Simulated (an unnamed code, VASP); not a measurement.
# BN: VASP beside the unnamed code, part 2 of 2

Aim: how closely do two programs agree when they are given the same cell, functional and k mesh? The cell is taken from a series of runs on this material, whose earlier steps may have relaxed, scaled, displaced or heated it; both programs get it as it stands.

VASP 6.6.1 and the unnamed code.

So far: The starting structure; the unnamed code: zone-centre phonons, PBE.

## Step 3: VASP: zone-centre phonons, PBE

Level of this step: PBE; plane waves and PAW (B, N) (VASP).

The same cell, functional and mesh now go to VASP, with its own data sets.

Lines of VASP's logs that name or quote its potential files are left out.

INCAR

```
SYSTEM = BN
PREC = Accurate
ENCUT = 600
EDIFF = 1E-08
NELM = 120
ISMEAR = 0
SIGMA = 0.01
LREAL = .FALSE.
ALGO = Normal
GGA = PE
NBANDS = 10
LORBIT = 11
LWAVE = .FALSE.
LCHARG = .FALSE.
ISIF = 2
IBRION = 8
LEPSILON = .TRUE.
LASPH = .TRUE.
GGA_COMPAT = .FALSE.
EFERMI = MIDGAP
KPAR = 2
```

POSCAR

```
BN
1.0
    0.0000000000      1.7576815454      1.8351625836
    1.7576815454      0.0000000000      1.8351625836
    1.7576815454      1.7576815454      0.0000000000
B N
1 1
Direct
    0.0000000000      0.0000000000      0.0000000000
    0.2500000000      0.2500000000      0.2500000000
```

KPOINTS

```
Automatic mesh
0
Gamma
12 12 12
0 0 0
```

Potentials, in the order of the species: B and N (PBE family, release 64).

On the command line:

```
> mpirun -np 2 vasp_std
```

Numbers of over 12 decimals in the logs are rounded to 6 here.

What it wrote:

```text
[banner, memory and clock lines left out]
running    2 mpi-ranks, on    1 nodes
 distrk:  each k-point on    1 cores,    2 groups
 distr:  one band on    1 cores,    1 groups

 POSCAR found type information on POSCAR B N
 POSCAR found :  2 types and       2 ions
 LDA part: xc-table for (Slater+PW92), standard interpolation
 POSCAR, INCAR and KPOINTS ok, starting setup
 FFT: planning ... GRIDC
 FFT: planning ... GRID_SOFT
 FFT: planning ... GRID
 WAVECAR not read
 entering main loop
       N       E                     dE             d eps       ncg     rms          rms(c)
DAV:   1     0.160610427537E+02    0.16061E+02   -0.55510E+03  3276   0.897E+02
DAV:   2    -0.177538596618E+02   -0.33815E+02   -0.32798E+02  4022   0.200E+02
DAV:   3    -0.184204117973E+02   -0.66655E+00   -0.66492E+00  3808   0.242E+01
DAV:   4    -0.184214833178E+02   -0.10715E-02   -0.10714E-02  3598   0.990E-01
DAV:   5    -0.184214842570E+02   -0.93925E-06   -0.93924E-06  3724   0.314E-02    0.692E+00
DAV:   6    -0.174905475580E+02    0.93094E+00   -0.29956E+00  4092   0.116E+01    0.340E+00
DAV:   7    -0.174049910442E+02    0.85557E-01   -0.11669E-01  3618   0.302E+00    0.195E+00
DAV:   8    -0.173894761045E+02    0.15515E-01   -0.39607E-02  3736   0.158E+00    0.218E-01
DAV:   9    -0.173897119858E+02   -0.23588E-03   -0.77273E-04  3500   0.273E-01    0.821E-02
DAV:  10    -0.173897846858E+02   -0.72700E-04   -0.10819E-04  3606   0.100E-01    0.154E-02
DAV:  11    -0.173897892373E+02   -0.45515E-05   -0.76768E-06  3808   0.247E-02    0.929E-03
DAV:  12    -0.173897892627E+02   -0.25422E-07   -0.14175E-06  3704   0.929E-03    0.636E-04
DAV:  13    -0.173897892672E+02   -0.44107E-08   -0.24858E-08  3656   0.166E-03
   1 F= -.17389789E+02 E0= -.17389789E+02  d E =0.000000E+00
 Linear response reoptimize wavefunctions to high precision
DAV:   1    -0.173897892813E+02   -0.14168E-07   -0.21840E-09  3614   0.442E-04
DAV:   2    -0.173897892813E+02   -0.25011E-10   -0.66249E-12  1988   0.316E-05
 Linear response G [H, r] |phi>, progress :
  Direction:   1
       N       E                     dE             d eps       ncg     rms
RMM:   1    -0.348136935788E+02   -0.34814E+02   -0.25106E+00  7510   0.543E+01
RMM:   2    -0.308722254629E+02    0.39415E+01   -0.10104E+00  5187   0.111E+01
RMM:   3    -0.308809219828E+02   -0.86965E-02   -0.25093E-03  5504   0.506E-01
RMM:   4    -0.308810543104E+02   -0.13233E-03    0.62984E-05  5810   0.317E-02
RMM:   5    -0.308810618702E+02   -0.75598E-05    0.45561E-06  5648   0.264E-03
RMM:   6    -0.308810623161E+02   -0.44592E-06    0.24012E-07  4961   0.373E-04
RMM:   7    -0.308810623536E+02   -0.37502E-07   -0.13899E-07  4098   0.212E-04
RMM:   8    -0.308810623533E+02    0.26448E-09   -0.12731E-07  3984   0.204E-04
RMM:   9    -0.308810623533E+02   -0.62137E-11   -0.10495E-07  3817   0.204E-04
RMM:  10    -0.308810623533E+02    0.13525E-10   -0.17587E-08  3463   0.204E-04
 Linear response G [H, r] |phi>, progress :
  Direction:   2
       N       E                     dE             d eps       ncg     rms
RMM:   1    -0.295284817428E+02   -0.29528E+02    0.30890E+01  7466   0.526E+01
RMM:   2    -0.282318933065E+02    0.12966E+01   -0.86577E-01  5160   0.101E+01
RMM:   3    -0.282392298059E+02   -0.73365E-02   -0.31427E-03  5489   0.488E-01
RMM:   4    -0.282393191138E+02   -0.89308E-04    0.39420E-05  5888   0.312E-02
RMM:   5    -0.282393246006E+02   -0.54868E-05    0.33924E-06  5638   0.269E-03
RMM:   6    -0.282393249355E+02   -0.33493E-06    0.24345E-07  5003   0.330E-04
RMM:   7    -0.282393249691E+02   -0.33607E-07   -0.94719E-08  4138   0.160E-04
RMM:   8    -0.282393249652E+02    0.39009E-08   -0.88960E-08  4039   0.149E-04
 Linear response G [H, r] |phi>, progress :
  Direction:   3
       N       E                     dE             d eps       ncg     rms
RMM:   1    -0.313224419505E+02   -0.31322E+02    0.17375E+01  7312   0.529E+01
RMM:   2    -0.295255749790E+02    0.17969E+01   -0.93842E-01  5153   0.103E+01
RMM:   3    -0.295314525497E+02   -0.58776E-02   -0.36670E-03  5464   0.490E-01
RMM:   4    -0.295314751879E+02   -0.22638E-04   -0.12836E-05  5787   0.307E-02
RMM:   5    -0.295314755277E+02   -0.33979E-06   -0.11394E-07  5597   0.257E-03
RMM:   6    -0.295314755381E+02   -0.10362E-07   -0.56058E-08  4918   0.363E-04
RMM:   7    -0.295314755384E+02   -0.31058E-09   -0.50388E-08  4028   0.215E-04
 Linear response to external field (no local field effect), progress :
  Direction:   1
       N       E                     dE             d eps       ncg     rms          rms(c)
RMM:   1    -0.124453259974E+00   -0.12445E+00   -0.37558E-01  7340   0.206E+00
RMM:   2    -0.125069212119E+00   -0.61595E-03   -0.39737E-04  5280   0.189E-01
RMM:   3    -0.125070591789E+00   -0.13797E-05   -0.75437E-07  5378   0.800E-03
RMM:   4    -0.125070596389E+00   -0.46006E-08   -0.20066E-09  5206   0.448E-04
 change of polarisation eV/A/(eV/A) component  1 :     0.250     0.055     0.078
 dielectric tensor                  component  1 :     4.992     0.881     1.239
 Linear response to external field (no local field effect), progress :
  Direction:   2
       N       E                     dE             d eps       ncg     rms          rms(c)
RMM:   1    -0.998510339478E-01   -0.99851E-01   -0.28075E-01  7337   0.191E+00
[...]
RMM:   9    -0.118591925328E+00    0.23879E-07   -0.44094E-11 13267   0.902E-05    0.522E-06
 change of polarisation eV/A/(eV/A) component  2 :     0.025     0.220     0.002
 dielectric tensor                  component  2 :     0.397     4.508     0.031
 Linear response to external field, progress :
  Direction:   3
       N       E                     dE             d eps       ncg     rms          rms(c)
RMM:   1    -0.119051438213E+00   -0.11905E+00   -0.36275E-01 12448   0.203E+00
RMM:   2    -0.119544531060E+00   -0.49309E-03   -0.34485E-04  9053   0.182E-01    0.588E-01
RMM:   3    -0.118705305607E+00    0.83923E-03   -0.90409E-04  9249   0.236E-01    0.353E-01
RMM:   4    -0.124745470161E+00   -0.60402E-02   -0.13003E-03  9226   0.291E-01    0.452E-02
RMM:   5    -0.125619542559E+00   -0.87407E-03   -0.21911E-05  9282   0.407E-02    0.420E-03
RMM:   6    -0.125647162911E+00   -0.27620E-04   -0.11606E-07  9515   0.347E-03    0.236E-03
RMM:   7    -0.125670084570E+00   -0.22922E-04   -0.97235E-08  9320   0.323E-03    0.144E-04
RMM:   8    -0.125670675725E+00   -0.59115E-06   -0.15710E-10  8132   0.975E-05    0.461E-05
RMM:   9    -0.125670668225E+00    0.75007E-08   -0.14592E-10  7623   0.931E-05    0.549E-06
 change of polarisation eV/A/(eV/A) component  3 :     0.066     0.008     0.233
 dielectric tensor                  component  3 :     1.049     0.129     4.717
 Linear response DOF=           4
 Linear response progress:
  Degree of freedom:   1/  4
       N       E                     dE             d eps       ncg     rms          rms(c)
RMM:   1    -0.418320696392E-01   -0.41832E-01   -0.27709E-02 24333   0.145E+00
RMM:   2    -0.362555865060E-01    0.55765E-02   -0.92427E-04 14701   0.337E-01    0.143E-01
RMM:   3    -0.362341773978E-01    0.21409E-04   -0.84406E-05 15454   0.762E-02    0.813E-02
RMM:   4    -0.365190982186E-01   -0.28492E-03   -0.11844E-04 15446   0.902E-02    0.739E-03
RMM:   5    -0.365004798601E-01    0.18618E-04   -0.10455E-06 15787   0.106E-02    0.115E-03
RMM:   6    -0.364957769874E-01    0.47029E-05   -0.13725E-08 15918   0.122E-03    0.466E-04
RMM:   7    -0.364925681972E-01    0.32088E-05   -0.89076E-09 16026   0.789E-04    0.689E-05
RMM:   8    -0.364926280542E-01   -0.59857E-07    0.82020E-10 16096   0.753E-05    0.921E-06
RMM:   9    -0.364925772944E-01    0.50760E-07    0.14240E-10 16307   0.171E-05    0.228E-06
RMM:  10    -0.364925767980E-01    0.49639E-09    0.42130E-11 14769   0.951E-06    0.363E-07
 first order change of Fermi-energy  -0.24220E-04
 force on displaced ion       1 direction 1 : -26.962   0.000   0.000
 Born effective charge ion    1 direction 1 :   1.855   0.000   0.000
 Linear response progress:
  Degree of freedom:   2/  4
       N       E                     dE             d eps       ncg     rms          rms(c)
RMM:   1    -0.420319489797E-01   -0.42032E-01   -0.20312E-02 13856   0.147E+00
RMM:   2    -0.369497022886E-01    0.50822E-02   -0.82102E-04  8637   0.333E-01    0.151E-01
RMM:   3    -0.369282080577E-01    0.21494E-04   -0.67107E-05  8983   0.832E-02    0.847E-02
RMM:   4    -0.372418852453E-01   -0.31368E-03   -0.13377E-04  8965   0.950E-02    0.855E-03
RMM:   5    -0.372297944002E-01    0.12091E-04   -0.60854E-07  9214   0.113E-02    0.127E-03
RMM:   6    -0.372251879627E-01    0.46064E-05    0.74003E-08  9278   0.126E-03    0.526E-04
RMM:   7    -0.372216615074E-01    0.35265E-05    0.97669E-09  9334   0.889E-04    0.707E-05
RMM:   8    -0.372217411359E-01   -0.79628E-07    0.26734E-09  9439   0.684E-05    0.143E-05
RMM:   9    -0.372216777536E-01    0.63382E-07   -0.13586E-10  9502   0.214E-05    0.209E-06
RMM:  10    -0.372216791763E-01   -0.14227E-08   -0.27288E-09  8657   0.970E-06    0.726E-07
 first order change of Fermi-energy  -0.45511E+01
 force on displaced ion       1 direction 3 :   0.000   0.000 -25.874
 Born effective charge ion    1 direction 3 :   0.000   0.000   1.974
 Linear response progress:
  Degree of freedom:   3/  4
       N       E                     dE             d eps       ncg     rms          rms(c)
RMM:   1    -0.233790807557E+00   -0.23379E+00    0.11208E-01 20056   0.336E+00
RMM:   2    -0.227978594340E+00    0.58122E-02   -0.23825E-03 14566   0.544E-01    0.230E-01
RMM:   3    -0.229146012642E+00   -0.11674E-02   -0.40146E-04 14227   0.165E-01    0.124E-01
RMM:   4    -0.231406706746E+00   -0.22607E-02   -0.38673E-04 13731   0.164E-01    0.252E-02
RMM:   5    -0.231497530072E+00   -0.90823E-04   -0.77728E-06 15933   0.314E-02    0.149E-03
RMM:   6    -0.231511535175E+00   -0.14005E-04   -0.61824E-08 15372   0.201E-03    0.573E-04
RMM:   7    -0.231506409123E+00    0.51261E-05   -0.59236E-09 16026   0.771E-04    0.586E-05
RMM:   8    -0.231506711685E+00   -0.30256E-06    0.34175E-10 14895   0.771E-05    0.284E-05
RMM:   9    -0.231506581612E+00    0.13007E-06    0.38602E-10 16157   0.608E-05    0.292E-06
RMM:  10    -0.231506590118E+00   -0.85059E-08    0.51012E-10 15104   0.218E-05    0.727E-07
 first order change of Fermi-energy   0.78613E-04
 force on displaced ion       2 direction 1 : -26.958   0.000  -0.000
 Born effective charge ion    2 direction 1 :  -1.854   0.000   0.000
 Linear response progress:
  Degree of freedom:   4/  4
       N       E                     dE             d eps       ncg     rms          rms(c)
RMM:   1    -0.232513543822E+00   -0.23251E+00    0.13683E-01 11567   0.338E+00
RMM:   2    -0.228061928841E+00    0.44516E-02   -0.24232E-03  8535   0.547E-01    0.239E-01
RMM:   3    -0.229181182952E+00   -0.11193E-02   -0.44592E-04  8277   0.173E-01    0.128E-01
RMM:   4    -0.231461567182E+00   -0.22804E-02   -0.43050E-04  8011   0.172E-01    0.253E-02
RMM:   5    -0.231532832815E+00   -0.71266E-04   -0.83324E-06  9303   0.328E-02    0.150E-03
RMM:   6    -0.231548679651E+00   -0.15847E-04   -0.66622E-08  8906   0.210E-03    0.576E-04
RMM:   7    -0.231543380797E+00    0.52989E-05   -0.73967E-09  9368   0.767E-04    0.605E-05
RMM:   8    -0.231543678687E+00   -0.29789E-06   -0.96415E-10  8694   0.767E-05    0.285E-05
RMM:   9    -0.231543502997E+00    0.17569E-06   -0.10175E-09  9447   0.578E-05    0.283E-06
RMM:  10    -0.231543512844E+00   -0.98473E-08   -0.91707E-10  8873   0.189E-05    0.704E-07
 first order change of Fermi-energy   0.45520E+01
 force on displaced ion       2 direction 3 :   0.000   0.000 -25.868
 Born effective charge ion    2 direction 3 :   0.000   0.000  -1.973
 Born effective charges drift removed
 Linear response finished
```

Parts of OUTCAR (step 3):

```text
ion  position               nearest neighbor table
   1  0.000  0.000  0.000-   2 1.54   2 1.54   2 1.54   2 1.54
   2  0.250  0.250  0.250-   1 1.54   1 1.54   1 1.54   1 1.54

  LATTYP: Found a body centered tetragonal cell.
 ALAT       =     2.4857370798
 C/A-ratio  =     1.4765540559

 Subroutine GETGRP returns: Found  8 space group operations
 (whereof  8 operations were pure point group operations)

The static configuration has the point symmetry D_2d.

 Found    163 irreducible k-points:

   k-points           NKPTS =    163   k-points in BZ     NKDIM =    163   number of bands    NBANDS=     10

   dimension x,y,z NGX =    20 NGY =   20 NGZ =   20
   dimension x,y,z NGXF=    40 NGYF=   40 NGZF=   40

   ENCUT  =  600.0 eV  44.10 Ry    6.64 a.u.   5.08  5.08  4.96*2*pi/ulx,y,z

   NELECT =       8.0000    total number of electrons

 k-points in reciprocal lattice and weights: Automatic mesh
   0.00000000  0.00000000  0.00000000       0.001
   0.08333333 -0.00000000  0.00000000       0.005
   0.16666667 -0.00000000  0.00000000       0.005
   0.25000000  0.00000000  0.00000000       0.005
   0.33333333 -0.00000000  0.00000000       0.005
   0.41666667 -0.00000000  0.00000000       0.005
   0.50000000  0.00000000  0.00000000       0.002
   0.08333333  0.08333333  0.00000000       0.001
   0.16666667  0.08333333  0.00000000       0.005
[...]
-0.33333333  0.16666667  0.50000000       0.002
  -0.25000000  0.25000000  0.50000000       0.001

 average (electrostatic) potential at core
       1 -23.9141       2 -59.9014

  Total        2.0973068      2.0973068      0.0247957      0.0000000      0.0000000      0.0000000
  in kB      296.3381943    296.3381943      3.5035056      0.0000000      0.0000000      0.0000000
  external PRESSURE =     198.7266314 kB  Pullay stress =       0.0000000 kB

  energy-cutoff  :      600.00
  volume of cell :       11.34
      direct lattice vectors                 reciprocal lattice vectors
     0.000000000  1.757681545  1.835162584    -0.284465637  0.284465637  0.272455424
     1.757681545  0.000000000  1.835162584     0.284465637 -0.284465637  0.272455424
     1.757681545  1.757681545  0.000000000     0.284465637  0.284465637 -0.272455424

 POSITION                                       TOTAL-FORCE (eV/Angst)
 -----------------------------------------------------------------------------------
      0.00000      0.00000      0.00000        -0.000000      0.000000     -0.000000
      0.87884      0.87884      0.91758         0.000000     -0.000000      0.000000
 -----------------------------------------------------------------------------------
    total drift:                               -0.000001     -0.000001      0.000002

 MACROSCOPIC STATIC DIELECTRIC TENSOR (including local field effects in DFT)
 ------------------------------------------------------
           4.508081     0.000000     0.000000
          -0.000000     4.508081     0.000000
           0.000000    -0.000000     4.716844
 ------------------------------------------------------

 PIEZOELECTRIC TENSOR (including local field effects)  for field in x, y, z        (C/m^2)
          XX          YY          ZZ          XY          YZ          ZX
  --------------------------------------------------------------------------------
  x     0.00000     0.00000     0.00000     0.00000    -1.04345     0.00000
  y     0.00000     0.00000     0.00000     0.00000     0.00000    -1.04345
  z     0.00000     0.00000     0.00000    -1.02872     0.00000     0.00000

 BORN EFFECTIVE CHARGES (including local field effects) (in |e|, cummulative output)
 ---------------------------------------------------------------------------------
 ion    1
    1     1.85415     0.00000    -0.00000
    2     0.00000     1.85415    -0.00000
    3     0.00000     0.00000     1.97335
 ion    2
    1    -1.85415     0.00000     0.00000
    2     0.00000    -1.85415     0.00000
    3     0.00000     0.00000    -1.97335

 Eigenvectors and eigenvalues of the dynamical matrix
 ----------------------------------------------------

   1 f  =   32.864755 THz   206.495347 2PiTHz 1096.250231 cm-1   135.917645 meV
             X         Y         Z           dx          dy          dz
      0.000000  0.000000  0.000000     0.751209   -0.000000    0.000000
      0.878841  0.878841  0.917581    -0.660064    0.000000    0.000000

   2 f  =   32.864755 THz   206.495347 2PiTHz 1096.250231 cm-1   135.917645 meV
             X         Y         Z           dx          dy          dz
      0.000000  0.000000  0.000000     0.000000    0.751209    0.000000
      0.878841  0.878841  0.917581     0.000000   -0.660064    0.000000

   3 f  =   32.194505 THz   202.284040 2PiTHz 1073.893087 cm-1   133.145713 meV
             X         Y         Z           dx          dy          dz
      0.000000  0.000000  0.000000     0.000000    0.000000    0.751227
      0.878841  0.878841  0.917581     0.000000    0.000000   -0.660044

   4 f/i=    0.001043 THz     0.006553 2PiTHz    0.034790 cm-1     0.004313 meV
             X         Y         Z           dx          dy          dz
      0.000000  0.000000  0.000000    -0.636205   -0.175864    0.000000
      0.878841  0.878841  0.917581    -0.724055   -0.200148    0.000000

   5 f/i=    0.001043 THz     0.006553 2PiTHz    0.034790 cm-1     0.004313 meV
             X         Y         Z           dx          dy          dz
      0.000000  0.000000  0.000000    -0.175864    0.636205    0.000000
      0.878841  0.878841  0.917581    -0.200148    0.724055    0.000000

   6 f/i=    0.001901 THz     0.011946 2PiTHz    0.063418 cm-1     0.007863 meV
             X         Y         Z           dx          dy          dz
      0.000000  0.000000  0.000000     0.000000    0.000000   -0.660044
      0.878841  0.878841  0.917581     0.000000    0.000000   -0.751227

 MACROSCOPIC STATIC DIELECTRIC TENSOR IONIC CONTRIBUTION
 ------------------------------------------------------
           2.034932     0.000000    -0.000000
           0.000000     2.034932    -0.000000
          -0.000000    -0.000000     2.401992
 ------------------------------------------------------

 ELASTIC MODULI CONTR FROM IONIC RELAXATION (kBar)
 Direction    XX          YY          ZZ          XY          YZ          ZX
 --------------------------------------------------------------------------------
 XX           0.0000      0.0000      0.0000      0.0000      0.0000      0.0000
 YY           0.0000      0.0000      0.0000      0.0000      0.0000      0.0000
 ZZ           0.0000      0.0000      0.0000      0.0000      0.0000      0.0000
 XY           0.0000      0.0000      0.0000    -67.1446      0.0000      0.0000
 YZ           0.0000      0.0000      0.0000      0.0000    -74.1031      0.0000
 ZX           0.0000      0.0000      0.0000      0.0000      0.0000    -79.3447
 --------------------------------------------------------------------------------

 PIEZOELECTRIC TENSOR IONIC CONTR  for field in x, y, z        (C/m^2)
          XX          YY          ZZ          XY          YZ          ZX
  --------------------------------------------------------------------------------
  x     0.00000     0.00000     0.00000    -0.00000     0.36540     0.00000
  y     0.00000     0.00000     0.00000    -0.00000     0.00000     0.37810
  z     0.00000     0.00000     0.00000     0.37789     0.00000    -0.00000
```

## Step 4: Side by side

Known differences besides the potentials themselves: fixed occupations in the unnamed code, narrow Gaussian smearing in VASP; the cutoff is 420 eV in the unnamed code and 600 eV in VASP. Total energies have different zeros and are not compared.

Compared:

| quantity | unnamed code | VASP | difference |
| --- | --- | --- | --- |
| ε∞ xx | 4.51 | 4.51 | +0.02 % |
| ε∞ yy | 4.51 | 4.51 | +0.02 % |
| ε∞ zz | 4.72 | 4.72 | +0.01 % |
| Born charge of B1 (mean of the diagonal) (e) | 1.90 | 1.89 | 0.00 |
| Born charge of N2 (mean of the diagonal) (e) | -1.90 | -1.89 | 0.00 |
| optical mode 1 (cm⁻¹) | 1068.8 | 1073.9 | -0.47 % |
| optical mode 2 to 3 (cm⁻¹) | 1092.2 | 1096.3 | -0.37 % |

Modes are paired by rising frequency, not by their patterns, so a pair may set unlike modes beside each other; they are those without the splitting of longitudinal modes.

## Step 5: Outcome

```json
{"r.m.s. difference of the optical zone-centre modes, each program's sorted by frequency (zone-centre phonons, PBE)": "4.4 cm⁻¹"}
```

The r.m.s. difference of the optical zone-centre modes, each program's sorted by frequency is 4.4 cm⁻¹ (zone-centre phonons, PBE). How closely two codes agree says nothing of how well the functional describes the real material.

[Lines on the potential files, build, host, timing and source positions are cut from VASP's logs without a mark.]

[Logs are printed without paths, hosts, clocks, repeated set-up lines and the standing remarks that a program may print on its own settings, such as how far it seeks lower states.]

[Hosts, paths, dates, database ids (printed as entryN), source tags and the programs' standing remarks are cut or masked in the printed files.]

[VASP runs that did not converge can be left out without a line of their own.]
